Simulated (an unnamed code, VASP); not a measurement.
# CdTe in two plane-wave programs, part 2 of 2

Aim: how closely do two programs agree when they are given the same cell, functional and k mesh?  The cell comes out of the VASP series on this material, whose earlier steps may have relaxed, scaled or displaced it; both programs get it as it stands.

VASP 6.6.1 and the unnamed code.

So far. Step 4 (Comparison): The walks stopped with -0.02 GPa left in the unnamed code and 0.00 GPa in VASP; each walk ends within a tolerance, so the volume difference is uncertain by about these residues over the bulk modulus, most in soft cells.

### 5. VASP: zone-centre phonons, r2SCAN

Level of this step: r2SCAN; plane waves and PAW (Te, Cd) (VASP).

Second derivatives magnify differences that forces hide, and they need a tight electronic threshold. The cell compared in this pair holds 70.52 Å³, against 72.37 Å³ for the pair before.

INCAR

```
SYSTEM = CdTe
PREC = Accurate
ENCUT = 450
EDIFF = 1E-08
NELM = 100
ISMEAR = 0
SIGMA = 0.03
LREAL = .FALSE.
ALGO = Normal
METAGGA = R2SCAN
LASPH = .TRUE.
NBANDS = 15
LORBIT = 11
LWAVE = .FALSE.
LCHARG = .FALSE.
KPAR = 2
IBRION = 6
NFREE = 2
POTIM = 0.015
NSW = 1
ISIF = 2
```

POSCAR

```
CdTe
1.0
    0.0000000000      3.2791795391      3.2791795391
    3.2791795391      0.0000000000      3.2791795391
    3.2791795391      3.2791795391      0.0000000000
Te Cd
1 1
Direct
    0.7500000000      0.7500000000      0.7500000000
    0.0000000000      0.0000000000      0.0000000000
```

KPOINTS

```
Automatic mesh
0
Gamma
6 6 6
0 0 0
```

PAW data sets: Te and Cd (PBE family, release 64).

Launch:

```sh
> mpirun -np 2 vasp_std
```

Numbers of over 12 decimals in the logs are rounded to 6 here.

The log of the run:

```text
[banner, memory and clock lines left out]
running    2 mpi-ranks, on    1 nodes
[...]
|                                                                             |
|               ----> ADVICE to this user running VASP <----                  |
|                                                                             |
|     You enforced a specific xc type in the INCAR file but a different       |
|     [... a line on the potential file left out ...]
|     I HOPE YOU KNOW WHAT YOU ARE DOING!                                     |
|                                                                             |

 LDA part: xc-table for (None), standard interpolation
 POSCAR, INCAR and KPOINTS ok, starting setup
[...]
entering main loop
       N       E                     dE             d eps       ncg     rms          rms(c)
DAV:   1     0.515186783612E+02    0.51519E+02   -0.77554E+03   488   0.942E+02
DAV:   2    -0.475924286793E+02   -0.99111E+02   -0.93948E+02   592   0.241E+02
DAV:   3    -0.511929608271E+02   -0.36005E+01   -0.35964E+01   557   0.487E+01
DAV:   4    -0.512208529251E+02   -0.27892E-01   -0.27891E-01   722   0.393E+00
[...]
DAV:  17    -0.466404549188E+02   -0.71551E-07   -0.79945E-09   303   0.842E-04    0.417E-04
DAV:  18    -0.466404549068E+02    0.12031E-07   -0.18975E-09   282   0.545E-04    0.724E-05
DAV:  19    -0.466404549071E+02   -0.36903E-09   -0.32983E-10   268   0.120E-04
   1 F= -.46640455E+02 E0= -.46640455E+02  d E =-.108164E-18
[... from here on, the cycles between the ionic steps are left out ...]
   2 F= -.46639992E+02 E0= -.46639992E+02  d E =-.315099E-17
   3 F= -.46639992E+02 E0= -.46639992E+02  d E =-.314705E-17
   4 F= -.46639994E+02 E0= -.46639994E+02  d E =-.319794E-17
   5 F= -.46639993E+02 E0= -.46639993E+02  d E =-.313706E-17
 Finite differences progress:
  Degree of freedom:   2/  2
  Displacement:        2/  2
  Total:               4/  4
```

Parts of OUTCAR (step 5):

```text
  Total        0.0030223      0.0044344      0.0044344      0.0000000      0.0805057      0.0000000
  in kB        0.0686626      0.1007441      0.1007441      0.0000000      1.8289915      0.0000000
  external PRESSURE =       0.0900503 kB  Pullay stress =       0.0000000 kB

 POSITION                                       TOTAL-FORCE (eV/Angst)
 -----------------------------------------------------------------------------------
      4.91877      4.91877      4.91877        -0.061719      0.000000      0.000000
     -0.01500      0.00000      0.00000         0.061719     -0.000000     -0.000000
 -----------------------------------------------------------------------------------
    total drift:                               -0.000419      0.000001      0.000001

  FREE ENERGIE OF THE ION-ELECTRON SYSTEM (eV)
  ---------------------------------------------------
  free  energy   TOTEN  =       -46.6399931672 eV

  energy  without entropy=      -46.6399931672  energy(sigma->0) =      -46.63999317

[... 1 part as in an earlier step ...]

[... 2 further parts left out ...]
[key lines of the parts left out:]
E-fermi :   1.9620
```

### 6. The unnamed code: zone-centre phonons, r2SCAN

The same cell, functional, mesh and smearing now go to the unnamed code, which takes its cutoff from its data sets.

input.yaml

```yaml
crystal:
  lattice:
    - [0.0, 3.2791795391, 3.2791795391]
    - [3.2791795391, 0.0, 3.2791795391]
    - [3.2791795391, 3.2791795391, 0.0]
  atoms:
    - { symbol: Te, position: [0.75, 0.75, 0.75] }
    - { symbol: Cd, position: [0.0, 0.0, 0.0] }
hamiltonian:
  xc: r2scan
  pseudopotentials: { kind: paw }
kpoints:
  mp_grid: { grid: [6, 6, 6] }
scf:
  occupations: { method: gaussian, width: 0.03 }
phonons:
  method: dfpt
  qpoints: [[0, 0, 0]]
```

Launch:

```sh
> dft run input.yaml --threads 4 --pin off --max-ram 9216MiB --backend cpu --events-out ev --progress --plain --runs-dir out
```

The log of the run:

```text
[...]
Crystal: 2 atoms, lattice volume = 70.522 Å³
Basis set: ecut = 500 eV, 1807 PW (Γ), exchange–correlation on 180×180×180 points (125 copies of the dense FFT grid, shifted against one another)
Bands: 22, of which v1, the nominal top of the filled ones, is band 18 counted from 1 (17 counted from 0)
Symmetry: 24 space group operations
k-points: 46 of 216 (irreducible under 4 space group operations, time reversal used)
[...]
ASR residual per site (eV/Å²): 5.47e-6 4.54e-5
  Γ frequencies (cm⁻¹): 0.00 0.00 0.00 136.01 136.01 136.01
  non-analytic LO–TO correction: not included (Born effective charges unavailable; polar crystals: no LO–TO splitting at Γ)
--- Phonons (arbitrary-q DFPT): 1 explicit q-point ---
  q = [0, 0, 0] (of the zone-centre solve; hermiticity 9.40e-5, symmetrization 9.30e-13): -0.00 -0.00 -0.00 136.01 136.01 136.01
  sum rule: each row above includes the acoustic sum rule's correction from the zone centre's row sums; it moved no ω² by more than (0.33 cm⁻¹)²
[key lines of the parts left out:]
SCF converged after 8 iterations
Free energy (F): -15264.136474 eV
Fermi energy:    7.297319 eV
```

Wall time 13 s (4 threads of Intel Xeon 6975P-C (Granite Rapids), shared host); peak memory 1.8 GiB.

### 7. Comparison

What differs besides the data sets and the points named for the pairs above, as far as they apply: VASP keeps PBE cores, the unnamed code makes them for the functional; the cutoff is 500 eV in the unnamed code and 450 eV in VASP; VASP uses finite displacements, the unnamed code perturbation theory. Total energies have different zeros and are not compared.

The two programs side by side:

| quantity | unnamed code | VASP | difference |
| --- | --- | --- | --- |
| mode 4 to 6 (cm⁻¹) | 136.0 | 137.3 | -0.96 % |

### 8. Outcome

```
difference in volume (relaxation of cell and atoms, PBE) : 0.016 %
difference in mode 4 to 6 (zone-centre phonons, r2SCAN)  : -0.96 %
```

The difference in mode 4 to 6 is -0.96 % (zone-centre phonons, r2SCAN), within the 3 % picked in this series as the mark of a large difference. Differences of this kind measure data sets and numerical settings, not the functional's error against experiment.

[Lines on the potential files, build, host, timing and source positions are cut from VASP's logs without a mark.]

[Logs are printed without paths, hosts, clocks, repeated set-up lines and the standing remarks that a program may print on its own settings, such as how far it seeks lower states.]

[Hosts, paths, dates, database ids (printed as entryN), source tags and the programs' standing remarks are cut or masked in the printed files.]
